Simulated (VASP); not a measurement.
**A VASP study of LaCrSb3 (LDA + U): structure first, properties next**

Aim: relax LaCrSb3 with LDA + U, compute its properties on that cell and hold them against experiment. The steps: relaxing cell and atoms (LDA + U), second relaxation, density, ELF and potential (LDA + U), band structure (LDA + U), total and projected DOS (LDA + U), volume scan with LDA + U, fit for LDA + U and optical spectrum (LDA + U). The start is a computed cell from the Materials Project.

Main program and level: VASP 6.6.1; LDA, DFT+U (Cr d 4 eV), spin-polarised from a ferromagnetic start; plane waves and PAW (La, Cr_pv, Sb).

**Measured values to reproduce.**

For LaCrSb3, orthorhombic Pbcm (literature crystal structure), “Pressure-induced suppression of ferromagnetism in the itinerant ferromagnet LaCrSb3” (2020, arxiv:2005.11356) quotes earlier work: lattice constant a (a axis, literature value) 13.266 Å [literature value quoted in the introduction without direct citation; measurement …]; lattice constant b (b axis, literature value) 6.188 Å [literature value quoted in the introduction without direct citation; measurement …]; lattice constant c (c axis, literature value) 6.1 Å [literature value quoted in the introduction without direct citation; measurement …].

This is a report of a sequence of runs, with most program output left out.

## Step 1: The starting structure

Before any relaxation, the start is as follows. It takes space group Pbcm (No. 57, orthorhombic). The conventional cell has a = 13.383 Å, b = 6.219 Å, c = 6.324 Å, α = 90.00°, β = 90.00°, γ = 90.00°. Nearest to La lie 9 Sb at 3.33 to 3.40 Å and 2 Cr at 3.70 Å. Cr has 6 Sb at 2.74 to 2.79 Å and 2 Cr at 3.16 Å and 2 La at 3.70 Å nearest. Nearest to Sb lie 4 Cr at 2.74 to 2.75 Å and 1 Sb at 3.20 Å and 1 La at 3.37 Å. Nearest to Sb lie 2 Cr at 2.79 Å and 1 Sb at 3.20 Å and 4 La at 3.33 to 3.40 Å. Nearest to Sb lie 4 Sb at 3.11 to 3.16 Å and 4 La at 3.37 Å. Farther neighbours are not listed.

## Step 2: Relaxing cell and atoms (LDA + U)

The start need not lie at this functional's minimum. ISIF = 3 frees volume, shape and positions, and EDIFFG sets the threshold on forces and stress at which the search stops. LDA, the lowest rung, knows the local density alone. A Hubbard U penalises fractional filling of the localised shell, which semilocal functionals favour.

Input file INCAR:

```
SYSTEM = LaCrSb3
PREC = Accurate
ENCUT = 400
EDIFF = 1E-06
NELM = 150
ISMEAR = 0
SIGMA = 0.05
LREAL = .FALSE.
ALGO = Normal
GGA = CA
NBANDS = 113
ISPIN = 2
MAGMOM = 0 0 0 0 3 3 3 3 0 0 0 0 0 0 0 0 0 0 0 0
LDAU = .TRUE.
LDAUTYPE = 2
LDAUL = -1 2 -1
LDAUU = 0 4 0
LDAUJ = 0 0 0
LDAUPRINT = 1
LASPH = .TRUE.
LMAXMIX = 6
AMIX = 0.2
BMIX = 1E-04
AMIX_MAG = 0.8
BMIX_MAG = 1E-04
LORBIT = 11
LWAVE = .FALSE.
LCHARG = .FALSE.
KPAR = 2
NCORE = 4
IBRION = 2
NSW = 60
ISIF = 3
EDIFFG = -0.01
```

Input file POSCAR:

```
LaCrSb3
1.0
   13.3831012402      0.0000000000      0.0000000000
    0.0000000000      6.2188672001      0.0000000000
    0.0000000000      0.0000000000      6.3244364701
La Cr Sb
4 4 12
Direct
    0.6894823500      0.5041025400      0.2500000000
    0.3105176500      0.4958974600      0.7500000000
    0.6894823500      0.9958974600      0.7500000000
    0.3105176500      0.0041025400      0.2500000000
    0.0904346600      0.7500000000      0.5000000000
    0.9095653400      0.2500000000      0.0000000000
    0.9095653400      0.2500000000      0.5000000000
    0.0904346600      0.7500000000      0.0000000000
    0.9367338800      0.6062627400      0.2500000000
    0.0632661200      0.3937372600      0.7500000000
    0.9367338800      0.8937372600      0.7500000000
    0.0632661200      0.1062627400      0.2500000000
    0.7830887700      0.9997948600      0.2500000000
    0.2169112300      0.0002051300      0.7500000000
    0.7830887700      0.5002051400      0.7500000000
    0.2169112300      0.4997948700      0.2500000000
    0.4985484200      0.7500000000      0.5000000000
    0.5014515800      0.2500000000      0.0000000000
    0.5014515800      0.2500000000      0.5000000000
    0.4985484200      0.7500000000      0.0000000000
```

Input file KPOINTS:

```
Automatic mesh
0
Gamma
2 3 3
0 0 0
```

PAW data sets: La, Cr_pv and Sb (LDA family, release 64).

On the command line:

```console
> mpirun -np 8 vasp_std
```

The job ended after 18 min (8 MPI ranks of Intel Xeon 6975P-C (Granite Rapids), shared host; peak memory 2.5 GiB).

The magnetic state follows from one typed start and may not be the lowest. The k-mesh is coarse for a metal. A U on the itinerant d states of such a compound is hard to justify; it moves the bands at the Fermi level and favours large moments. The run keeps the 8 symmetry operations of its start, so it cannot find a distortion of lower symmetry.

Step by step:

```
step  energy less that of the first step (eV)  largest force (eV/Å)  pressure (GPa)  volume (Å³)
   1                                   0.0000                0.5677           -2.65       526.37
   2                                  -0.2678                0.5498            1.78       493.91
   3                                  -0.2913                0.5579            0.73       500.69
   4                                  -0.4209                0.3717            0.51       501.37
   5                                  -0.4672                0.5534            0.22       503.00
   6                                  -0.4989                0.2882            0.30       502.35
   7                                  -0.5356                0.1566           -0.46       506.76
   8                                  -0.5360                0.1418           -0.57       507.29
   9                                  -0.5590                0.0909            0.11       502.11
  10                                  -0.5591                0.0914            0.18       501.67
  11                                  -0.5701                0.0490            0.11       502.11
  12                                  -0.5709                0.0406            0.09       502.27
  13                                  -0.5721                0.0203           -0.14       503.65
  14                                  -0.5721                0.0238           -0.11       503.46
  15                                  -0.5729                0.0211            0.00       502.61
  16                                  -0.5729                0.0211            0.01       502.63
  17                                  -0.5729                0.0208           -0.01       502.67
  18                                  -0.5729                0.0209           -0.02       502.65
  19                                  -0.5730                0.0143            0.03       502.42
  20                                  -0.5730                0.0131            0.03       502.37
  21                                  -0.5731                0.0074           -0.01       502.58
```

```
conventional cell, symmetrised  before   after  change
                         a (Å)  13.383  13.213  -1.3 %
                         b (Å)   6.219   6.035  -3.0 %
                         c (Å)   6.324   6.302  -0.3 %
              volume (Å³/atom)   26.32   25.13  -4.5 %
```

The atoms that moved most (Å, as changes of fractional coordinates times the final cell):

```
atom      dx      dy     dz  length
Sb15  -0.149   0.040  0.000   0.154
Sb13  -0.149  -0.040  0.000   0.154
Sb16   0.149  -0.040  0.000   0.154
Sb14   0.149   0.040  0.000   0.154
Sb12   0.047   0.121  0.000   0.130
Sb10   0.047  -0.121  0.000   0.130
Sb11  -0.047  -0.121  0.000   0.130
 Sb9  -0.047   0.121  0.000   0.130
```

The relaxed structure:

```xyz
20
Lattice="13.2134 0.0000 0.0000 0.0000 6.0351 0.0000 0.0000 0.0000 6.3023" Properties=species:S:1:pos:R:3 pbc="T T T"
La    9.1419    3.0186    1.5756
La    4.0716    3.0165    4.7268
La    9.1419    6.0341    4.7268
La    4.0716    0.0010    1.5756
Cr    1.2323    4.5264    3.1512
Cr   11.9812    1.5088    0.0000
Cr   11.9812    1.5088    3.1512
Cr    1.2323    4.5264    0.0000
Sb   12.3301    3.7797    1.5756
Sb    0.8833    2.2554    4.7268
Sb   12.3301    5.2730    4.7268
Sb    0.8833    0.7622    1.5756
Sb   10.1982    5.9944    1.5756
Sb    3.0152    0.0407    4.7268
Sb   10.1982    3.0583    4.7268
Sb    3.0152    2.9768    1.5756
Sb    6.5941    4.5264    3.1512
Sb    6.6194    1.5088    0.0000
Sb    6.6194    1.5088    3.1512
Sb    6.5941    4.5264    0.0000
```

This step gave:

```
electrons                                         : 152
bands                                             : 113
irreducible k-points                              : 8
symmetry operations                               : 8
free energy (TOTEN)                               : -120.5684 eV
energy at zero smearing                           : -120.5638 eV
Fermi energy                                      : 8.6 eV
pressure                                          : -0.006240 GPa
moment of the cell, from the last line of the log : 14.95 μB
metallic                                          : yes
SCF cycles over all ionic steps                   : 212
```

Spin moment in the PAW sphere by atom:

```
atom  spin moment in the PAW sphere (μB)
 La1                                0.01
 La2                                0.01
 La3                                0.01
 La4                                0.01
 Cr5                                3.73
 Cr6                                3.73
 Cr7                                3.73
 Cr8                                3.73
 Sb9                               -0.13
Sb10                               -0.13
Sb11                               -0.13
Sb12                               -0.13
Sb13                               -0.06
Sb14                               -0.06
Sb15                               -0.06
Sb16                               -0.06
Sb17                                0.01
Sb18                                0.01
Sb19                                0.01
Sb20                                0.01
```

It ends with a largest force of 0.007 eV/Å and a pressure of -0.01 GPa.

## Step 3: Second relaxation

A relaxation keeps the plane waves of the cell it began with, so it is repeated from the new cell, on a basis made for it.

INCAR is that of step 2.

Input file POSCAR:

```
LaCrSb3
1.0
   13.2134181237      0.0000000000      0.0000000000
    0.0000000000      6.0351469925      0.0000000000
    0.0000000000      0.0000000000      6.3023428545
La Cr Sb
4 4 12
Direct
    0.6918619891      0.5001707157      0.2500000000
    0.3081380109      0.4998292843      0.7500000000
    0.6918619891      0.9998292843      0.7500000000
    0.3081380109      0.0001707157      0.2500000000
    0.0932577550      0.7500000000      0.5000000000
    0.9067422450      0.2500000000      0.0000000000
    0.9067422450      0.2500000000      0.5000000000
    0.0932577550      0.7500000000      0.0000000000
    0.9331496222      0.6262861678      0.2500000000
    0.0668503778      0.3737138322      0.7500000000
    0.9331496222      0.8737138322      0.7500000000
    0.0668503778      0.1262861678      0.2500000000
    0.7718095287      0.9932486428      0.2500000000
    0.2281904713      0.0067513472      0.7500000000
    0.7718095287      0.5067513572      0.7500000000
    0.2281904713      0.4932486528      0.2500000000
    0.4990425953      0.7500000000      0.5000000000
    0.5009574047      0.2500000000      0.0000000000
    0.5009574047      0.2500000000      0.5000000000
    0.4990425953      0.7500000000      0.0000000000
```

KPOINTS is that of step 2.

On the command line:

```console
> mpirun -np 8 vasp_std
```

It took 1.8 min on 8 MPI ranks; peak memory 2.4 GiB.

Little changed from the start: no atom moved by 0.005 Å and no cell edge by 0.1 %.

This step gave:

```
free energy (TOTEN)             : -120.5445 eV
energy at zero smearing         : -120.5398 eV
Fermi energy                    : 8.600 eV
pressure                        : -0.01371 GPa
SCF cycles over all ionic steps : 24
```

It ends with a largest force of 0.007 eV/Å and a pressure of -0.01 GPa. The volume moved by under 0.01 %: the run met its threshold at the first step.

## Step 4: Density, ELF and potential (LDA + U)

A single point on the relaxed cell gives a clean self-consistent state, with density, ELF and potential written out.

Changes to INCAR since step 3:

```diff
@@ -27,8 +27,6 @@
 LWAVE = .FALSE.
-LCHARG = .FALSE.
-KPAR = 2
+LCHARG = .TRUE.
 NCORE = 4
-IBRION = 2
-NSW = 60
-ISIF = 3
-EDIFFG = -0.01
+ISIF = 2
+LELF = .TRUE.
+LVHAR = .TRUE.
```

POSCAR is that of step 3.

KPOINTS is that of step 3.

On the command line:

```console
> mpirun -np 8 vasp_std
```

Elapsed: 1.9 min, on 8 MPI ranks; peak memory 1.6 GiB.

With spin, VASP writes an ELF for each channel.

This step gave:

* SCF cycles: 24
* bands: 114
* pressure: -0.01522 GPa

Valence electrons inside each PAW sphere by angular momentum. Sphere charges, by row:

```
atom  s (e)  p (e)  d (e)  f (e)  tot (e)
 La1  2.027  5.628  0.782  0.158    8.596
 La2  2.027  5.628  0.782  0.158    8.596
 La3  2.027  5.628  0.782  0.158    8.596
 La4  2.027  5.628  0.782  0.158    8.596
 Cr5  0.254  6.209  4.236      0     10.7
 Cr6  0.254  6.209  4.236      0     10.7
 Cr7  0.254  6.209  4.236      0     10.7
 Cr8  0.254  6.209  4.236      0     10.7
 Sb9  1.174  1.277  0.046      0    2.498
Sb10  1.174  1.277  0.046      0    2.498
Sb11  1.174  1.277  0.046      0    2.498
Sb12  1.174  1.277  0.046      0    2.498
Sb13  1.145  1.359  0.026      0    2.531
Sb14  1.145  1.359  0.026      0    2.531
Sb15  1.145  1.359  0.026      0    2.531
Sb16  1.145  1.359  0.026      0    2.531
Sb17  1.186  1.255  0.034      0    2.475
Sb18  1.186  1.255  0.034      0    2.475
Sb19  1.186  1.255  0.034      0    2.475
Sb20  1.186  1.255  0.034      0    2.475
```

Spin density in the ab plane at fractional z = 0.250, with atoms of La and Sb within 0.2 Å of it.

Values in units of 1e-2 e/Å³, 9 rows by 16 columns, each cell a mean:
```
-1.1 -0.5 -0.6 -0.3  0.0  0.1  0.0  0.1  0.1  0.0 -0.4 -0.7  0.2 -1.4 -0.8 -1.0
-0.3  2.5  1.3  0.0  0.5  0.3  0.0  0.1  0.1  0.0 -0.2 -0.6 -0.3 -0.3 -0.1 -1.6
-1.1  2.7  0.7 -0.8  0.5  0.3  0.0  0.1  0.1  0.0  0.2  0.0 -0.2  0.2  0.5 -1.3
-1.5  0.8 -1.5 -1.2  0.3  0.1  0.0  0.0  0.1  0.0  0.2  0.1 -0.2 -0.8  0.2 -0.1
-1.2 -0.4 -1.9  0.5 -0.1 -0.4 -0.1  0.0  0.1  0.0  0.1  0.0 -0.3 -1.3 -1.8 -1.8
-1.3 -0.7 -0.9 -0.4 -0.7 -0.5 -0.1  0.1  0.1  0.0 -0.1  0.5  0.0  0.3  1.2  0.1
-2.3  0.0  0.3 -0.2 -0.3 -0.1  0.0  0.1  0.1  0.0  0.2  0.7 -0.1  0.8  3.2  0.5
-1.4  1.1  0.0 -0.2  0.0  0.4  0.0  0.0  0.1  0.0  0.2  0.6 -0.9 -1.2  1.7 -0.3
-2.0 -0.9 -1.6 -0.5  0.0  0.2  0.0  0.1  0.0  0.0 -0.1  0.0  0.3 -2.1 -0.1 -0.8
```
Columns run along a (13.2 Å), rows up along b (6.0 Å). Atoms in or near the plane, at fractional coordinates: La at (0.69, 0.50), La at (0.31, 0.00), Sb at (0.93, 0.63), Sb at (0.07, 0.13), Sb at (0.77, 0.99), Sb at (0.23, 0.49).

Valence density in the ab plane at fractional z = 0.250, with atoms of La and Sb within 0.2 Å of it. It is the smooth field of the valence electrons, not physical close to the nuclei.

Values in e/Å³, 9 rows by 16 columns, each cell a mean:
```
 0.2  0.3  0.2  0.3  1.3  1.4  0.4  0.1  0.1  0.0  0.1  0.3  0.1  0.3  0.1  0.1
 0.2  0.2  0.1  0.1  0.5  0.5  0.1  0.2  0.2  0.1  0.1  0.3  0.3  0.3  0.3  0.2
 0.3  0.1  0.2  0.3  0.2  0.1  0.1  0.2  0.2  0.1  0.3  0.4  0.2  0.3  0.3  0.2
 0.3  0.1  0.3  0.3  0.3  0.1  0.0  0.1  0.1  0.2  1.2  1.4  0.5  0.3  0.1  0.1
 0.2  0.1  0.3 -0.1  0.2  0.2  0.0  0.1  0.1  0.3  1.3  1.1  0.7  0.2  0.3  0.3
 0.1  0.2  0.3  0.3  0.4  0.1  0.1  0.1  0.1  0.2  0.9  1.2  0.3  0.1  0.2  0.2
 0.3  0.3  0.3  0.2  0.2  0.1  0.1  0.2  0.2  0.1  0.1  0.2  0.2  0.1  0.1  0.2
 0.2  0.0  0.3  0.2  0.8  0.8  0.2  0.1  0.1  0.1  0.1  0.3  0.3  0.3  0.1  0.2
 0.3  0.2  0.3  0.4  1.3  1.3  0.5  0.1  0.1  0.0  0.1  0.3  0.0  0.3  0.1  0.2
```
Columns run along a (13.2 Å), rows up along b (6.0 Å). Atoms in or near the plane, at fractional coordinates: La at (0.69, 0.50), La at (0.31, 0.00), Sb at (0.93, 0.63), Sb at (0.07, 0.13), Sb at (0.77, 0.99), Sb at (0.23, 0.49).

ELF of down spins in the ab plane at fractional z = 0.250, with atoms of La and Sb within 0.2 Å of it. It is the smooth field of the valence electrons, not physical close to the nuclei.

Ten even steps from '0' (0.04) to '9' (0.86), each cell a mean:
```
5789984259867971011000016998667873112
3467753138999941122210014899888864333
6433332113677411344432002689988776677
9731235542221002455543100135666777889
9852368887531002345542112443224787789
9853589998874101223331158997314887568
8633699878886200011210389889723898678
6412688756897300000000498459933899887
4212588767998300001110499679832699876
3333578889997200122221279999511467654
6776678899974101234442125775212333345
9987777666531001355543101122345421258
9977786322343101345542100246788852369
9856886215899731233321002588899974369
8767996249989961111100014798789984258
7888996269846981000000015897568974125
```
Columns run along a (13.2 Å), rows up along b (6.0 Å). Atoms in or near the plane, at fractional coordinates: La at (0.69, 0.50), La at (0.31, 0.00), Sb at (0.93, 0.63), Sb at (0.07, 0.13), Sb at (0.77, 0.99), Sb at (0.23, 0.49).

In this run the pressure is -0.02 GPa, small enough to go on.

(Part 1 of 3 ends here.)

[Lines on the potential files, build, host, timing and source positions are cut from VASP's logs without a mark.]

[Logs are printed without paths, hosts, clocks, repeated set-up lines and the standing remarks that a program may print on its own settings, such as how far it seeks lower states.]

[Hosts, paths, dates, database ids (printed as entryN), source tags and the programs' standing remarks are cut or masked in the printed files.]

[A measured line is paired with the nearest computed mode of its activity, which favours agreement.]

[In band tables of VASP the shares of atoms and orbitals are scaled to a sum of 1 inside the atoms' spheres.]
